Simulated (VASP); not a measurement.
# Band-edge properties of TlCl (Pm-3m), part 2 of 2

Wanted: where the band edges of TlCl lie, how heavy the carriers are and how strain moves the gap. The start is a cell from a database of measured crystal structures.

VASP 6.6.1, plane waves and PAW; the level of theory is named at each step.

So far, least gap on mesh and path (eV): step 3 (bands on a dense mesh, LDA) 1.84; step 5 (bands with spin-orbit coupling, LDA, spin-orbit coupling) 1.49; step 8 (bands on the mesh of the strain series, LDA) 1.84.

The database entry behind the starting cell differs from later determinations by our own check (0.1 to 0.3 % short, probably kX units), so it need not match the best structure at ambient conditions.

**10. Bands of the strained cell, strain hydrostatic -0.5 %**

The gap is read at the strained, relaxed geometry.

INCAR reads:

```
SYSTEM = TlCl
PREC = Accurate
ENCUT = 400
EDIFF = 1E-06
NELM = 100
ISMEAR = 0
SIGMA = 0.02
LREAL = .FALSE.
ALGO = Normal
GGA = CA
NBANDS = 22
LORBIT = 11
LWAVE = .FALSE.
LCHARG = .FALSE.
KPAR = 4
ISIF = 2
```

POSCAR reads:

```
TlCl
1.0
    3.8148300000      0.0000000000      0.0000000000
    0.0000000000      3.8148300000      0.0000000000
    0.0000000000      0.0000000000      3.8148300000
Tl Cl
1 1
Direct
    0.0000000000      0.0000000000      0.0000000000
    0.5000000000      0.5000000000      0.5000000000
```

KPOINTS reads:

```
Automatic mesh
0
Gamma
8 8 8
0 0 0
```

KPOINTS_OPT reads:

```
Line mode
16
Line-mode
Reciprocal
  0.00000000   0.00000000   0.00000000 GAMMA
  0.00000000   0.50000000   0.00000000 X

  0.00000000   0.50000000   0.00000000 X
  0.50000000   0.50000000   0.00000000 M

  0.50000000   0.50000000   0.00000000 M
  0.00000000   0.00000000   0.00000000 GAMMA

  0.00000000   0.00000000   0.00000000 GAMMA
  0.50000000   0.50000000   0.50000000 R

  0.50000000   0.50000000   0.50000000 R
  0.00000000   0.50000000   0.00000000 X

  0.50000000   0.50000000   0.00000000 M
  0.50000000   0.50000000   0.50000000 R
```

PAW data sets: Tl_d and Cl (LDA family, release 64).

On the command line:

```sh
mpirun -np 4 vasp_std
```

Run time: 8 s. Hardware: 4 MPI ranks of Intel Xeon 6975P-C (Granite Rapids), shared host; peak memory 0.65 GiB; 26 s of CPU time.

This step gave:

```yaml
bands: 22
fermi_energy: 2.769 eV
pressure: -2.888 GPa
least_gap_on_mesh_and_path: 1.805 eV
least_direct_gap_on_mesh_and_path: 1.805 eV
```

The electronic bands at the labelled points (eV, zero at the valence-band top; v1 is the highest filled band, c1 the lowest empty one):

```tsv
point	v4	v3	v2	v1	c1	c2	c3	c4
Γ	-4.72	-1.61	-1.61	-1.61	7.57	7.57	7.70	7.70
0.47 of the way	-5.17	-1.41	-1.41	-1.16	4.50	7.10	7.10	7.89
X	-5.66	-1.14	-1.14	0.00	1.80	6.38	6.38	8.51
0.53 of the way	-5.00	-2.45	-1.21	-1.12	3.43	5.21	7.21	9.06
M	-3.51	-3.17	-3.17	-1.10	4.73	4.73	8.19	8.35
0.47 of the way	-5.06	-2.51	-1.23	-0.54	3.77	5.36	7.14	9.22
Γ	-4.72	-1.61	-1.61	-1.61	7.57	7.57	7.70	7.70
0.53 of the way	-4.69	-2.11	-2.11	-0.78	4.40	4.40	5.23	10.58
R	-2.23	-2.11	-2.11	-2.11	2.25	2.25	2.25	12.66
0.47 of the way	-4.33	-2.37	-1.73	-1.44	3.54	3.60	5.88	10.35
X	-5.66	-1.14	-1.14	0.00	1.80	6.38	6.38	8.51
jump to M	-3.51	-3.17	-3.17	-1.10	4.73	4.73	8.19	8.35
0.47 of the way	-3.08	-2.76	-2.76	-1.60	3.58	3.58	4.89	9.78
R	-2.23	-2.11	-2.11	-2.11	2.25	2.25	2.25	12.66
```

Of the projections kept (Tl, Cl), the largest for each band there; the rest of the weight can lie on other orbitals:

```tsv
point	v4	v3	v2	v1	c1	c2	c3	c4
Γ	Tl 0.86	Cl 0.96	Cl 0.96	Cl 0.96	Tl 1.00	Tl 1.00	Tl 0.79	Tl 0.79
X	Tl 0.75	Cl 0.98	Cl 0.98	Cl 0.64	Tl 0.79	Tl 1.00	Tl 1.00	-
M	Tl 1.00	Cl 0.89	Cl 0.89	Cl 1.00	Tl 0.54	Tl 0.54	Tl 0.59	Tl 1.00
Γ	Tl 0.86	Cl 0.96	Cl 0.96	Cl 0.96	Tl 1.00	Tl 1.00	Tl 0.79	Tl 0.79
R	Tl 1.00	Cl 0.94	Cl 0.94	Cl 0.94	Tl 1.00	Tl 1.00	Tl 1.00	Cl 0.68
X	Tl 0.75	Cl 0.98	Cl 0.98	Cl 0.64	Tl 0.79	Tl 1.00	Tl 1.00	-
```

On this path the gap is direct, 1.80 eV, with the valence top at X and the conduction bottom at X.

**11. Strained cell, atoms relaxed, strain hydrostatic 0.5 %**

Edit INCAR of step 10 so:

```diff
@@ -10,3 +10,3 @@
 GGA = CA
-NBANDS = 22
+NBANDS = 16
 LORBIT = 11
@@ -15,2 +15,5 @@
 KPAR = 4
+IBRION = 2
+NSW = 30
 ISIF = 2
+EDIFFG = -0.003
```

POSCAR reads:

```
TlCl
1.0
    3.8531700000      0.0000000000      0.0000000000
    0.0000000000      3.8531700000      0.0000000000
    0.0000000000      0.0000000000      3.8531700000
Tl Cl
1 1
Direct
    0.0000000000      0.0000000000      0.0000000000
    0.5000000000      0.5000000000      0.5000000000
```

KPOINTS is that of step 10.

On the command line:

```sh
mpirun -np 4 vasp_std
```

Run time: 3 s. Hardware: 4 MPI ranks; peak memory 0.55 GiB.

The forces vanish from the start, and no atom moves.

**12. Bands of the strained cell, strain hydrostatic 0.5 %**

Edit INCAR of step 11 so:

```diff
@@ -10,3 +10,3 @@
 GGA = CA
-NBANDS = 16
+NBANDS = 22
 LORBIT = 11
@@ -15,5 +15,2 @@
 KPAR = 4
-IBRION = 2
-NSW = 30
 ISIF = 2
-EDIFFG = -0.003
```

POSCAR is that of step 11.

KPOINTS is that of step 11.

KPOINTS_OPT is that of step 10.

On the command line:

```sh
mpirun -np 4 vasp_std
```

It took 7.8 s on 4 MPI ranks; peak memory 0.64 GiB; 26 s of CPU time.

Electronic bands along the path, in eV, zero at the valence-band top; v1 is the highest filled band, c1 the lowest empty one:

```tsv
point	v4	v3	v2	v1	c1	c2	c3	c4
Γ	-4.65	-1.47	-1.47	-1.47	7.58	7.58	7.58	7.64
0.53 of the way	-5.12	-1.23	-1.23	-0.94	4.01	6.92	6.92	8.06
X	-5.48	-1.03	-1.03	0.00	1.88	6.37	6.37	8.62
0.47 of the way	-4.98	-2.09	-1.01	-0.90	3.18	5.34	6.99	9.11
M	-3.46	-2.96	-2.96	-0.98	4.71	4.71	8.19	8.23
0.47 of the way	-4.91	-2.32	-1.11	-0.50	3.80	5.32	7.09	9.27
Γ	-4.65	-1.47	-1.47	-1.47	7.58	7.58	7.58	7.64
0.47 of the way	-4.74	-1.89	-1.89	-0.50	4.88	4.88	5.09	10.33
R	-2.26	-1.96	-1.96	-1.96	2.36	2.36	2.36	12.50
0.47 of the way	-4.19	-2.19	-1.59	-1.37	3.57	3.67	5.82	10.30
X	-5.48	-1.03	-1.03	0.00	1.88	6.37	6.37	8.62
jump to M	-3.46	-2.96	-2.96	-0.98	4.71	4.71	8.19	8.23
0.47 of the way	-3.04	-2.57	-2.57	-1.46	3.62	3.62	4.89	9.74
R	-2.26	-1.96	-1.96	-1.96	2.36	2.36	2.36	12.50
```

Of the projections kept (Tl, Cl), the largest for each band there; the rest of the weight can lie on other orbitals:

```tsv
point	v4	v3	v2	v1	c1	c2	c3	c4
Γ	Tl 0.87	Cl 0.97	Cl 0.97	Cl 0.97	Tl 0.80	Tl 0.80	Tl 0.80	Tl 1.00
X	Tl 0.76	Cl 0.98	Cl 0.98	Cl 0.65	Tl 0.80	Tl 1.00	Tl 1.00	-
M	Tl 1.00	Cl 0.89	Cl 0.89	Cl 1.00	Tl 0.54	Tl 0.54	Tl 0.59	Tl 1.00
Γ	Tl 0.87	Cl 0.97	Cl 0.97	Cl 0.97	Tl 0.80	Tl 0.80	Tl 0.80	Tl 1.00
R	Tl 1.00	Cl 0.95	Cl 0.95	Cl 0.95	Tl 1.00	Tl 1.00	Tl 1.00	Cl 0.69
X	Tl 0.76	Cl 0.98	Cl 0.98	Cl 0.65	Tl 0.80	Tl 1.00	Tl 1.00	-
```

The path shows a direct gap of 1.88 eV (valence top at X, conduction bottom at X).

**13. Strained cell, atoms relaxed, strain along x -0.5 %**

Edit INCAR of step 12 so:

```diff
@@ -10,3 +10,3 @@
 GGA = CA
-NBANDS = 22
+NBANDS = 16
 LORBIT = 11
@@ -15,2 +15,5 @@
 KPAR = 4
+IBRION = 2
+NSW = 30
 ISIF = 2
+EDIFFG = -0.003
```

POSCAR reads:

```
TlCl
1.0
    3.8148300000      0.0000000000      0.0000000000
    0.0000000000      3.8340000000      0.0000000000
    0.0000000000      0.0000000000      3.8340000000
Tl Cl
1 1
Direct
    0.0000000000      0.0000000000      0.0000000000
    0.5000000000      0.5000000000      0.5000000000
```

KPOINTS is that of step 12.

On the command line:

```sh
mpirun -np 4 vasp_std
```

Wall time 5 s (4 MPI ranks); peak memory 0.64 GiB.

The run keeps the 16 symmetry operations of its start, so it cannot find a distortion of lower symmetry.

The forces vanish from the start, and no atom moves.

**14. Bands of the strained cell, strain along x -0.5 %**

Edit INCAR of step 13 so:

```diff
@@ -10,3 +10,3 @@
 GGA = CA
-NBANDS = 16
+NBANDS = 22
 LORBIT = 11
@@ -15,5 +15,2 @@
 KPAR = 4
-IBRION = 2
-NSW = 30
 ISIF = 2
-EDIFFG = -0.003
```

POSCAR is that of step 13.

KPOINTS is that of step 13.

KPOINTS_OPT reads:

```
Line mode
16
Line-mode
Reciprocal
  0.00000000   0.00000000   0.00000000 GAMMA
  0.00000000   0.00000000   0.50000000 X

  0.00000000   0.00000000   0.50000000 X
  0.00000000   0.50000000   0.50000000 M

  0.00000000   0.50000000   0.50000000 M
  0.00000000   0.00000000   0.00000000 GAMMA

  0.00000000   0.00000000   0.00000000 GAMMA
  0.50000000   0.00000000   0.00000000 Z

  0.50000000   0.00000000   0.00000000 Z
  0.50000000   0.00000000   0.50000000 R

  0.50000000   0.00000000   0.50000000 R
  0.50000000   0.50000000   0.50000000 A

  0.50000000   0.50000000   0.50000000 A
  0.50000000   0.00000000   0.00000000 Z

  0.00000000   0.00000000   0.50000000 X
  0.50000000   0.00000000   0.50000000 R

  0.00000000   0.50000000   0.50000000 M
  0.50000000   0.50000000   0.50000000 A
```

On the command line:

```sh
mpirun -np 4 vasp_std
```

It took 13 s on 4 MPI ranks; peak memory 0.83 GiB.

Within 0.02 Å the cell has space group Pm-3m; at a tight tolerance a small distortion makes it P4/mmm.

**15. Strained cell, atoms relaxed, strain along x 0.5 %**

Edit INCAR of step 14 so:

```diff
@@ -10,3 +10,3 @@
 GGA = CA
-NBANDS = 22
+NBANDS = 16
 LORBIT = 11
@@ -15,2 +15,5 @@
 KPAR = 4
+IBRION = 2
+NSW = 30
 ISIF = 2
+EDIFFG = -0.003
```

Edit POSCAR of step 14 so:

```diff
@@ -2,3 +2,3 @@
 1.0
-    3.8148300000      0.0000000000      0.0000000000
+    3.8531700000      0.0000000000      0.0000000000
     0.0000000000      3.8340000000      0.0000000000
```

KPOINTS is that of step 14.

On the command line:

```sh
mpirun -np 4 vasp_std
```

Elapsed: 5 s, on 4 MPI ranks; peak memory 0.64 GiB; 16 s of CPU time.

The forces vanish from the start, and no atom moves.

**16. Bands of the strained cell, strain along x 0.5 %**

Edit INCAR of step 15 so:

```diff
@@ -10,3 +10,3 @@
 GGA = CA
-NBANDS = 16
+NBANDS = 22
 LORBIT = 11
@@ -15,5 +15,2 @@
 KPAR = 4
-IBRION = 2
-NSW = 30
 ISIF = 2
-EDIFFG = -0.003
```

POSCAR is that of step 15.

KPOINTS is that of step 15.

KPOINTS_OPT is that of step 14.

On the command line:

```sh
mpirun -np 4 vasp_std
```

The job ended after 13 s (4 MPI ranks; peak memory 0.81 GiB; 43 s of CPU time).

The run ends at a pressure of -3.32 GPa.

**17. Deformation of the gap**

This step: gap under strain, LDA; plane waves and PAW (VASP 6.6.1).

The slopes are differences of the gaps above.

This step runs nothing: it gathers the runs above.

Linear strain along the axis, or along all three, without spin-orbit coupling; gaps are the least on mesh and path; a direction without two finished runs is left out; the two slopes differ by curvature, or where strain splits an edge or moves it to another point. Gap under strain:

```tsv
strain	gap at -0.5 % (eV)	gap unstrained (eV)	gap at +0.5 % (eV)	slope under compression (eV per unit strain)	slope under tension (eV per unit strain)
hydrostatic	1.805	1.842	1.877	7.4	7.12
along x	1.806	1.842	1.837	7.2	-0.88
```

**18. Orbitals for bands with HSE06**

This step: PBE; plane waves and PAW (Tl_d, Cl) (VASP 6.6.1).

The hybrid starts from PBE orbitals, which saves many expensive cycles.

INCAR reads:

```
SYSTEM = TlCl
PREC = Accurate
ENCUT = 400
EDIFF = 1E-05
NELM = 100
ISMEAR = 0
SIGMA = 0.02
LREAL = .FALSE.
ALGO = Normal
GGA = PE
NBANDS = 16
LORBIT = 11
LWAVE = .TRUE.
LCHARG = .FALSE.
KPAR = 4
```

Edit POSCAR of step 16 so:

```diff
@@ -2,3 +2,3 @@
 1.0
-    3.8531700000      0.0000000000      0.0000000000
+    3.8340000000      0.0000000000      0.0000000000
     0.0000000000      3.8340000000      0.0000000000
```

KPOINTS reads:

```
Automatic mesh
0
Gamma
4 4 4
0 0 0
```

On the command line:

```sh
mpirun -np 4 vasp_std
```

Run time: 2 s. Hardware: 4 MPI ranks; peak memory 0.56 GiB.

The PAW data sets were made with LDA, a small mismatch for this functional.

A gap read on the k-mesh alone can miss the band edges.

This step gave:

| Quantity | Value |
| --- | --- |
| bands | 16 |
| irreducible k-points | 10 |
| symmetry operations | 48 |
| free energy (TOTEN) | -5.994 eV |
| Fermi energy | 2.857 eV |
| pressure | 1.190 GPa |
| conduction bottom at k | 0.5, 0, 0 |
| least direct gap at k | 0.5, 0, 0 |
| gap on the k-mesh | 2.080 eV |
| least direct gap on the k-mesh | 2.080 eV |

At this level the gap is 2.08 eV on the k-mesh of the self-consistent run, which can miss the band edges.

**19. Bands with HSE06**

This step: HSE06; plane waves and PAW (Tl_d, Cl) (VASP 6.6.1).

A quarter of screened exact exchange corrects much of the semilocal gap error; its cost forces a coarser mesh.

INCAR reads:

```
SYSTEM = TlCl
PREC = Accurate
ENCUT = 400
EDIFF = 1E-06
NELM = 100
ISMEAR = 0
SIGMA = 0.02
LREAL = .FALSE.
ALGO = Normal
LHFCALC = .TRUE.
AEXX = 0.25
GGA = PE
HFSCREEN = 0.2
LASPH = .TRUE.
NBANDS = 16
PRECFOCK = Fast
LORBIT = 11
LWAVE = .FALSE.
LCHARG = .FALSE.
KPAR = 4
ISIF = 2
```

POSCAR is that of step 18.

KPOINTS is that of step 18.

KPOINTS_OPT reads:

```
Line mode
8
Line-mode
Reciprocal
  0.00000000   0.00000000   0.00000000 GAMMA
  0.00000000   0.50000000   0.00000000 X

  0.00000000   0.50000000   0.00000000 X
  0.50000000   0.50000000   0.00000000 M

  0.50000000   0.50000000   0.00000000 M
  0.00000000   0.00000000   0.00000000 GAMMA

  0.00000000   0.00000000   0.00000000 GAMMA
  0.50000000   0.50000000   0.50000000 R

  0.50000000   0.50000000   0.50000000 R
  0.00000000   0.50000000   0.00000000 X

  0.50000000   0.50000000   0.00000000 M
  0.50000000   0.50000000   0.50000000 R
```

The run starts from files that an earlier step left in the folder.

On the command line:

```sh
mpirun -np 4 vasp_std
```

Run time: 67 s. Hardware: 4 MPI ranks; peak memory 1 GiB; 3.9 min of CPU time.

The k-mesh is coarse for exact exchange; levels may shift by about 0.1 eV on a finer one.

This step gave:

| Quantity | Value |
| --- | --- |
| SCF cycles | 9 |
| free energy (TOTEN) | -7.209 eV |
| Fermi energy | 2.369 eV |
| pressure | 0.8606 GPa |
| least gap on mesh and path | 2.863 eV |
| least direct gap on mesh and path | 2.863 eV |
| valence top at k | 0, 0.5, 0 |
| least direct gap at k | 0, 0.5, 0 |

Electronic bands along the path, in eV, zero at the valence-band top; v1 is the highest filled band, c1 the lowest empty one:

```tsv
point	v4	v3	v2	v1	c1	c2	c3	c4
Γ	-4.71	-1.90	-1.90	-1.90	8.77	8.77	9.00	9.00
0.43 of the way	-5.22	-1.73	-1.73	-1.35	5.89	8.46	8.46	9.06
X	-5.91	-1.45	-1.45	0.00	2.86	7.62	7.62	9.79
0.57 of the way	-5.07	-2.80	-1.41	-1.38	4.63	6.27	8.60	10.30
M	-3.44	-3.44	-3.38	-1.39	5.84	5.84	9.42	9.70
0.57 of the way	-5.21	-2.53	-1.62	-0.67	5.43	6.82	8.41	10.16
Γ	-4.71	-1.90	-1.90	-1.90	8.77	8.77	9.00	9.00
0.43 of the way	-5.06	-2.30	-2.30	-0.56	6.28	6.28	6.28	11.45
R	-2.46	-2.46	-2.46	-2.03	3.33	3.33	3.33	14.10
0.57 of the way	-4.96	-2.45	-1.89	-1.13	4.47	5.36	7.89	11.23
X	-5.91	-1.45	-1.45	0.00	2.86	7.62	7.62	9.79
jump to M	-3.44	-3.44	-3.38	-1.39	5.84	5.84	9.42	9.70
0.43 of the way	-3.10	-3.10	-2.98	-1.85	4.79	4.79	6.39	10.84
R	-2.46	-2.46	-2.46	-2.03	3.33	3.33	3.33	14.10
```

Of the projections kept (Tl, Cl), the largest for each band there; the rest of the weight can lie on other orbitals:

```tsv
point	v4	v3	v2	v1	c1	c2	c3	c4
Γ	Tl 0.88	Cl 0.97	Cl 0.97	Cl 0.97	Tl 1.00	Tl 1.00	Tl 0.81	Tl 0.81
X	Tl 0.70	Cl 0.98	Cl 0.98	Cl 0.60	Tl 0.80	Tl 1.00	Tl 1.00	-
M	Cl 0.91	Cl 0.91	Tl 1.00	Cl 1.00	Tl 0.58	Tl 0.58	Tl 0.58	Tl 1.00
Γ	Tl 0.88	Cl 0.97	Cl 0.97	Cl 0.97	Tl 1.00	Tl 1.00	Tl 0.81	Tl 0.81
R	Cl 0.95	Cl 0.95	Cl 0.95	Tl 1.00	Tl 1.00	Tl 1.00	Tl 1.00	Cl 0.69
X	Tl 0.70	Cl 0.98	Cl 0.98	Cl 0.60	Tl 0.80	Tl 1.00	Tl 1.00	-
```

At this level the gap is 2.86 eV.

**20. Results**

* gap, LDA: 1.84 eV
* gap with spin-orbit coupling: 1.49 eV
* gap, HSE06 without spin-orbit coupling: 2.86 eV
* electron masses, over the table's valid entries, with spin-orbit coupling: 0.31 to 0.31 electron masses
* hole masses, over the table's valid entries, with spin-orbit coupling: 0.23 to 0.57 electron masses
* mean electronic dielectric constant: 5.64

In this Pm-3m structure the LDA gap is 1.84 eV and direct. Spin-orbit coupling changes the gap by -350 meV on the same mesh. HSE06, on a coarser mesh, gives 2.86 eV, 1.02 eV more. The masses of the two step lengths differ by up to 1 %, so the edges with valid masses are near parabolic there; other directions were not tested. The strain series leaves spin-orbit coupling out, which matters to this gap, so its slopes would differ with it. Stretching all axes by 0.5 % moves the gap by +36 meV. Where a small direct gap sets a mass, a semilocal functional that makes the gap too small makes the mass too light; phonons, excitons and temperature are left out.

[Lines on the potential files, build, host, timing and source positions are cut from VASP's logs without a mark.]

[Logs are printed without paths, hosts, clocks, repeated set-up lines and the standing remarks that a program may print on its own settings, such as how far it seeks lower states.]

[Hosts, paths, dates, database ids (printed as entryN), source tags and the programs' standing remarks are cut or masked in the printed files.]

[In band tables of VASP the shares of atoms and orbitals are scaled to a sum of 1 inside the atoms' spheres.]

[Gaps and slopes under strain along one axis are those of the sampled path and mesh points; where strain splits equal valleys, another of them can be the edge.]
